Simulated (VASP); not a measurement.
# TaN (Fm-3m) in VASP: single point with PBE

Aim: the single point of TaN with PBE.

Everything below comes from runs of VASP 6.6.1. Logs are shortened: lines on timing, memory, paths and dates and some standing lists are left out, and cuts for length are marked.

## Step 1: The cell of the first run

It takes space group Fm-3m (No. 225, cubic). The conventional cell has a = 4.416 Å, b = 4.416 Å, c = 4.416 Å, α = 90.00°, β = 90.00°, γ = 90.00°. Within 2.9 Å of Ta (site symmetry m-3m) lie 6 N at 2.21 Å. N (site symmetry m-3m) has 6 Ta at 2.21 Å within 2.9 Å.

## Step 2: Single point, PBE

Input file INCAR:

```
  PREC = Accurate
  ENCUT = 600
  EDIFF = 1E-6
  ISMEAR = 1
  SIGMA = 0.1
  LREAL = Auto
  LASPH = True
  NELM = 120
  ALGO = Normal
  ISIF = 2
  LWAVE = False
  LCHARG = True
  GGA = PE
  LELF = True
  LVHAR = True
  NBANDS = 150
  GGA_COMPAT = False
```

Input file KPOINTS:

```
regular mesh
0
Gamma
  1 1 1
```

Input file POSCAR:

```
TaN
1.0
   -4.4157308777      4.4157308777      4.4157308777
    4.4157308777     -4.4157308777      4.4157308777
    4.4157308777      4.4157308777     -4.4157308777
Ta N
16 16
Direct
    0.0000000000      0.0000000000      0.5000000000
    0.0000000000      0.2500000000      0.2500000000
    0.0000000000      0.5000000000      0.0000000000
    0.0000000000      0.7500000000      0.7500000000
    0.2500000000      0.0000000000      0.2500000000
    0.2500000000      0.2500000000      0.0000000000
    0.2500000000      0.5000000000      0.7500000000
    0.2500000000      0.7500000000      0.5000000000
    0.5000000000      0.0000000000      0.0000000000
    0.5000000000      0.2500000000      0.7500000000
    0.5000000000      0.5000000000      0.5000000000
    0.5000000000      0.7500000000      0.2500000000
    0.7500000000      0.0000000000      0.7500000000
    0.7500000000      0.2500000000      0.5000000000
    0.7500000000      0.5000000000      0.2500000000
    0.7500000000      0.7500000000      0.0000000000
    0.0000000000      0.0000000000      0.0000000000
    0.0000000000      0.2500000000      0.7500000000
    0.0000000000      0.5000000000      0.5000000000
    0.0000000000      0.7500000000      0.2500000000
    0.2500000000      0.0000000000      0.7500000000
    0.2500000000      0.2500000000      0.5000000000
    0.2500000000      0.5000000000      0.2500000000
    0.2500000000      0.7500000000      0.0000000000
    0.5000000000      0.0000000000      0.5000000000
    0.5000000000      0.2500000000      0.2500000000
    0.5000000000      0.5000000000      0.0000000000
    0.5000000000      0.7500000000      0.7500000000
    0.7500000000      0.0000000000      0.2500000000
    0.7500000000      0.2500000000      0.0000000000
    0.7500000000      0.5000000000      0.7500000000
    0.7500000000      0.7500000000      0.5000000000
```

Potentials or basis: VASP PAW PBE potentials, release 64 (Ta_pv, N).

On the command line:

```sh
$ cat potpaw_PBE.64/Ta_pv/POTCAR potpaw_PBE.64/N/POTCAR > POTCAR
$ mpirun -np 1 vasp_gam > vasp.out
```

OUTCAR:

```text
PREC = Accurate
   ENCUT = 600
   EDIFF = 1E-6
   ISMEAR = 1
   LREAL = Auto
   LASPH = True
   NELM = 120
   ISIF = 2
   GGA = PE

 ion  position               nearest neighbor table
   1  0.000  0.000  0.500-  18 2.21  20 2.21  21 2.21  22 2.21  29 2.21  32 2.21  10 3.12  13 3.12
                            14 3.12   2 3.12   4 3.12   5 3.12   6 3.12   7 3.12   8 3.12  16 3.12
   2  0.000  0.250  0.250-  17 2.21  19 2.21  22 2.21  23 2.21  29 2.21  30 2.21  11 3.12  14 3.12
                            15 3.12   1 3.12   3 3.12   5 3.12   6 3.12   7 3.12   8 3.12  13 3.12
   3  0.000  0.500  0.000-  18 2.21  20 2.21  23 2.21  24 2.21  30 2.21  31 2.21  12 3.12  15 3.12
                            16 3.12   2 3.12   4 3.12   5 3.12   6 3.12   7 3.12   8 3.12  14 3.12
   4  0.000  0.750  0.750-  17 2.21  19 2.21  21 2.21  24 2.21  31 2.21  32 2.21   9 3.12  13 3.12
                            16 3.12   1 3.12   3 3.12   5 3.12   6 3.12   7 3.12   8 3.12  15 3.12
   5  0.250  0.000  0.250-  17 2.21  20 2.21  22 2.21  24 2.21  25 2.21  26 2.21  11 3.12  12 3.12
                            14 3.12   1 3.12   2 3.12   6 3.12   8 3.12   9 3.12  10 3.12   4 3.12
   6  0.250  0.250  0.000-  17 2.21  18 2.21  21 2.21  23 2.21  26 2.21  27 2.21  11 3.12  12 3.12
                            15 3.12   2 3.12   3 3.12   5 3.12   7 3.12   9 3.12  10 3.12   1 3.12
   7  0.250  0.500  0.750-  18 2.21  19 2.21  22 2.21  24 2.21  27 2.21  28 2.21  11 3.12  12 3.12
                            16 3.12   3 3.12   4 3.12   6 3.12   8 3.12   9 3.12  10 3.12   2 3.12
   8  0.250  0.750  0.500-  19 2.21  20 2.21  21 2.21  23 2.21  25 2.21  28 2.21  11 3.12  12 3.12
                            13 3.12   1 3.12   4 3.12   5 3.12   7 3.12   9 3.12  10 3.12   3 3.12
   9  0.500  0.000  0.000-  21 2.21  24 2.21  26 2.21  28 2.21  29 2.21  30 2.21  14 3.12  15 3.12
[... 17 lines left out ...]
  19  0.000  0.500  0.500-   2 2.21   4 2.21   7 2.21   8 2.21  14 2.21  15 2.21
  20  0.000  0.750  0.250-   1 2.21   3 2.21   5 2.21   8 2.21  15 2.21  16 2.21
  21  0.250  0.000  0.750-   1 2.21   4 2.21   6 2.21   8 2.21   9 2.21  10 2.21
  22  0.250  0.250  0.500-   1 2.21   2 2.21   5 2.21   7 2.21  10 2.21  11 2.21
[... 8 lines left out ...]
  31  0.750  0.500  0.750-   3 2.21   4 2.21  10 2.21  11 2.21  14 2.21  16 2.21
  32  0.750  0.750  0.500-   1 2.21   4 2.21  11 2.21  12 2.21  13 2.21  15 2.21

  LATTYP: Found a body centered cubic cell.
 ALAT       =     8.8314617554

  Lattice vectors:

 A1 = (  -4.4157308777,   4.4157308777,   4.4157308777)
 A2 = (   4.4157308777,  -4.4157308777,   4.4157308777)
 A3 = (   4.4157308777,   4.4157308777,  -4.4157308777)

Analysis of symmetry for initial positions (statically):
=====================================================================
 Subroutine PRICEL returns following result:

  LATTYP: Found a face centered cubic cell.
 ALAT       =     4.4157308777

  Lattice vectors:

 A1 = (   2.2078654388,  -2.2078654388,   0.0000000000)
 A2 = (  -0.0000000000,  -2.2078654388,  -2.2078654388)
 A3 = (   2.2078654388,   0.0000000000,  -2.2078654388)

  16 primitive cells build up your supercell.

 Routine SETGRP: Setting up the symmetry group for a
 body centered cubic supercell.

 Subroutine GETGRP returns: Found 48 space group operations
 (whereof 48 operations were pure point group operations)
 out of a pool of 48 trial point group operations.

The static configuration has the point symmetry O_h .

Analysis of symmetry for dynamics (positions and initial velocities):
=====================================================================
 Subroutine PRICEL returns following result:

  LATTYP: Found a face centered cubic cell.
 ALAT       =     4.4157308777

  Lattice vectors:

 A1 = (   2.2078654388,  -2.2078654388,   0.0000000000)
 A2 = (  -0.0000000000,  -2.2078654388,  -2.2078654388)
 A3 = (   2.2078654388,   0.0000000000,  -2.2078654388)

  16 primitive cells build up your supercell.

 Routine SETGRP: Setting up the symmetry group for a
 body centered cubic supercell.

 Subroutine GETGRP returns: Found 48 space group operations
 (whereof 48 operations were pure point group operations)
 out of a pool of 48 trial point group operations.

The dynamic configuration has the point symmetry O_h .

 Subroutine INISYM returns: Found 48 space group operations
 (whereof 48 operations are pure point group operations),
 and found    16 'primitive' translations

----------------------------------------------------------------------------------------

                                     Primitive cell

  volume of cell :      21.5252

  direct lattice vectors                    reciprocal lattice vectors
     2.207865439 -2.207865439  0.000000000     0.226463077 -0.226463077  0.226463077
    -0.000000000 -2.207865439 -2.207865439    -0.226463077 -0.226463077 -0.226463077
     2.207865439  0.000000000 -2.207865439     0.226463077  0.226463077 -0.226463077

  length of vectors
     3.122393248  3.122393248  3.122393248     0.392245555  0.392245555  0.392245555

  position of ions in fractional coordinates (direct lattice)
     0.500000000  0.500000000  0.500000000
     0.000000000  0.000000000  1.000000000

  ion indices of the primitive-cell ions
   primitive index   ion index
                 1           1
                 2          29

----------------------------------------------------------------------------------------

 KPOINTS: regular mesh

Automatic generation of k-mesh.
 Grid dimensions read from file:
 generate k-points for:    1    1    1

 Generating k-lattice:

  Cartesian coordinates                     Fractional coordinates (reciprocal lattice)
     0.000000000  0.113231538  0.113231538     1.000000000  0.000000000  0.000000000
     0.113231538  0.000000000  0.113231538     0.000000000  1.000000000  0.000000000
     0.113231538  0.113231538  0.000000000     0.000000000  0.000000000  1.000000000

  Length of vectors
     0.160133577  0.160133577  0.160133577

  Shift w.r.t. Gamma in fractional coordinates (k-lattice)
     0.000000000  0.000000000  0.000000000

 Subroutine IBZKPT returns following result:
 ===========================================

 Found      1 irreducible k-points:

 Following reciprocal coordinates:
            Coordinates               Weight
  0.000000  0.000000  0.000000      1.000000
   k-points           NKPTS =      1   k-points in BZ     NKDIM =      1   number of bands    NBANDS=    150
   number of dos      NEDOS =    301   number of ions     NIONS =     32
   total plane-waves  NPLWV = 262144
   dimension x,y,z NGX =    64 NGY =   64 NGZ =   64
   dimension x,y,z NGXF=   128 NGYF=  128 NGZF=  128
   ions per type =              16  16
   NGX,Y,Z   is equivalent  to a cutoff of  13.91, 13.91, 13.91 a.u.
   NGXF,Y,Z  is equivalent  to a cutoff of  27.82, 27.82, 27.82 a.u.
 SYSTEM =  unknown system
   PREC   = accura    normal or accurate (medium, high low for compatibility)
   ISTART =      0    job   : 0-new  1-cont  2-samecut
   ICHARG =      2    charge: 1-file 2-atom 10-const
   ISPIN  =      1    spin polarized calculation?
   LNONCOLLINEAR =      F non collinear calculations
   LSORBIT =      F    spin-orbit coupling
   LASPH  =      T    aspherical Exc in radial PAW
   ENCUT  =  600.0 eV  44.10 Ry    6.64 a.u.  15.28 15.28 15.28*2*pi/ulx,y,z
   NELM   =    120;   NELMIN=  2; NELMDL= -5     # of ELM steps
   EDIFF  = 0.1E-05   stopping-criterion for ELM
   LREAL  =      T    real-space projection
   EDIFFG = 0.1E-04   stopping-criterion for IOM
   NSW    =      0    number of steps for IOM
   IBRION =     -1    ionic relax: 0-MD 1-quasi-New 2-CG
   NFREE  =      0    steps in history (QN), initial steepest desc. (CG)
   ISIF   =      2    stress and relaxation
   ISYM   =      2    0-nonsym 1-usesym 2-fastsym
   POTIM  = 0.5000    time-step for ionic-motion
   TEBEG  =    0.0;   TEEND  =   0.0 temperature during run
   PSTRESS=    0.0 pullay stress
   NELECT =     256.0000    total number of electrons
   NUPDOWN=      -1.0000    fix difference up-down
   EMIN   =  10.00;   EMAX   =-10.00  energy-range for DOS
   EFERMI =   0.00;   METHOD = LEGACY
   ISMEAR =     1;   SIGMA  =   0.10  broadening in eV -4-tet -1-fermi 0-gaus
   EFERMI_NEDOS =   21; number of points for ismear=-14 and -15
   IALGO  =     38    algorithm
   IMIX   =      4    mixing-type and parameters
     AMIX     =   0.40;   BMIX     =  1.00
     AMIX_MAG =   1.60;   BMIX_MAG =  1.00
  volume/ion in A,a.u.               =      10.76        72.63
  Fermi-wavevector in a.u.,A,eV,Ry     =   1.482970  2.802406 29.921914  2.199199
  Thomas-Fermi vector in A             =   2.596689
   LORBIT       =      0    0 simple, 1 ext, 2 COOP (PROOUT), +10 PAW based schemes
   GGA     = PE    functional components
   LHFCALC =     F    Hartree Fock is set to
   AEXX    =    0.0000 exact exchange contribution
   IVDW    =     0    specifies the selected vdW correction
   LEPSILON=     F    determine dielectric tensor
   LRPA    =     F    only Hartree local field effects (RPA)
 non-spin polarized calculation
 Methfessel and Paxton  Order N= 1 SIGMA  =   0.10
  energy-cutoff  :      600.00
  volume of cell :      344.40
 maximum number of plane-waves:      5745
 NGX is ok and might be reduce to    64
   NGX = 31   NGY = 31   NGZ = 31

 number of electron     256.0000018 magnetization

 Free energy of the ion-electron system (eV)
  ---------------------------------------------------
  ext. energy  EPLUGINS =         0.00000000
  ---------------------------------------------------
  free energy    TOTEN  =      -322.91350537 eV

  energy without entropy =     -322.42648361  energy(sigma->0) =     -322.75116478

 E-fermi :  10.0207     XC(G=0): -13.3292

 val. band max:       10.0181211901   @ k =   0.0000   0.0000   0.0000
 cond. band min:      10.0680603664   @ k =   0.0000   0.0000   0.0000
 fundamental gap:      0.0499391763
 Fermi energy:        10.0207073851

 k-point     1 :       0.0000    0.0000    0.0000
  band No.  band energies     occupation
      1     -26.6686      2.00000
      2     -26.6686      2.00000
      3     -26.6686      2.00000
      4     -26.5571      2.00000
      5     -26.5571      2.00000
      6     -26.5571      2.00000
[... 132 lines left out ...]
    139      10.0681      0.28957
    140      10.0681      0.28957
 [bands above 140 left out]

------------------------ aborting loop because EDIFF is reached ----------------------------------------

  FORCE on cell =-STRESS in cart. coord.  units (eV):
  Direction    XX          YY          ZZ          XY          YZ          ZX
  --------------------------------------------------------------------------------------
  -------------------------------------------------------------------------------------
  Total       36.3084524     36.3084524     36.3084524      0.0000000      0.0000000     -0.0000000
  in kB      168.9081242    168.9081242    168.9081242      0.0000000      0.0000000     -0.0000000
  external PRESSURE =     168.9081242 kB  Pullay stress =       0.0000000 kB

 VOLUME and BASIS-vectors are now :
 -----------------------------------------------------------------------------
  energy-cutoff  :      600.00
  volume of cell :      344.40
      direct lattice vectors                 reciprocal lattice vectors
    -4.415730878  4.415730878  4.415730878     0.000000000  0.113231538  0.113231538
     4.415730878 -4.415730878  4.415730878     0.113231538  0.000000000  0.113231538
     4.415730878  4.415730878 -4.415730878     0.113231538  0.113231538  0.000000000

 POSITION                                       TOTAL-FORCE (eV/Angst)
 -----------------------------------------------------------------------------------
      2.20787      2.20787     -2.20787        -0.000000     -0.000000     -0.000000
      2.20787      0.00000      0.00000         0.000000      0.000000     -0.000000
      2.20787     -2.20787      2.20787        -0.000000      0.000000      0.000000
      6.62360      0.00000      0.00000        -0.000000      0.000000     -0.000000
      0.00000      2.20787      0.00000        -0.000000      0.000000     -0.000000
      0.00000      0.00000      2.20787         0.000000      0.000000     -0.000000
[... 24 lines left out ...]
      2.20787      4.41573      2.20787        -0.000000     -0.000000     -0.000000
      2.20787      2.20787      4.41573         0.000000      0.000000      0.000000
 -----------------------------------------------------------------------------------
    total drift:                                0.000000      0.000000     -0.000000

  FREE ENERGIE OF THE ION-ELECTRON SYSTEM (eV)
  ---------------------------------------------------
  free  energy   TOTEN  =      -322.9135053672 eV

  energy  without entropy=     -322.4264836144  energy(sigma->0) =     -322.75116478
```

Wall time 6.5 min (1 thread of Intel Xeon 8259CL, shared host); peak memory 0.57 GiB.

What came out:

- Free energy: -322.9135 eV
- Pressure: 16.9 GPa
- Band gap on the k mesh: zero (filled and empty bands touch)

Caveat: the k points lie up to 1.01 Å⁻¹ apart, too coarse for converged energies, forces and pressures; spin-orbit coupling is left out, which moves the levels of the heavy elements.

The gap in the log of VASP goes by the Fermi energy; the results here count the filled bands.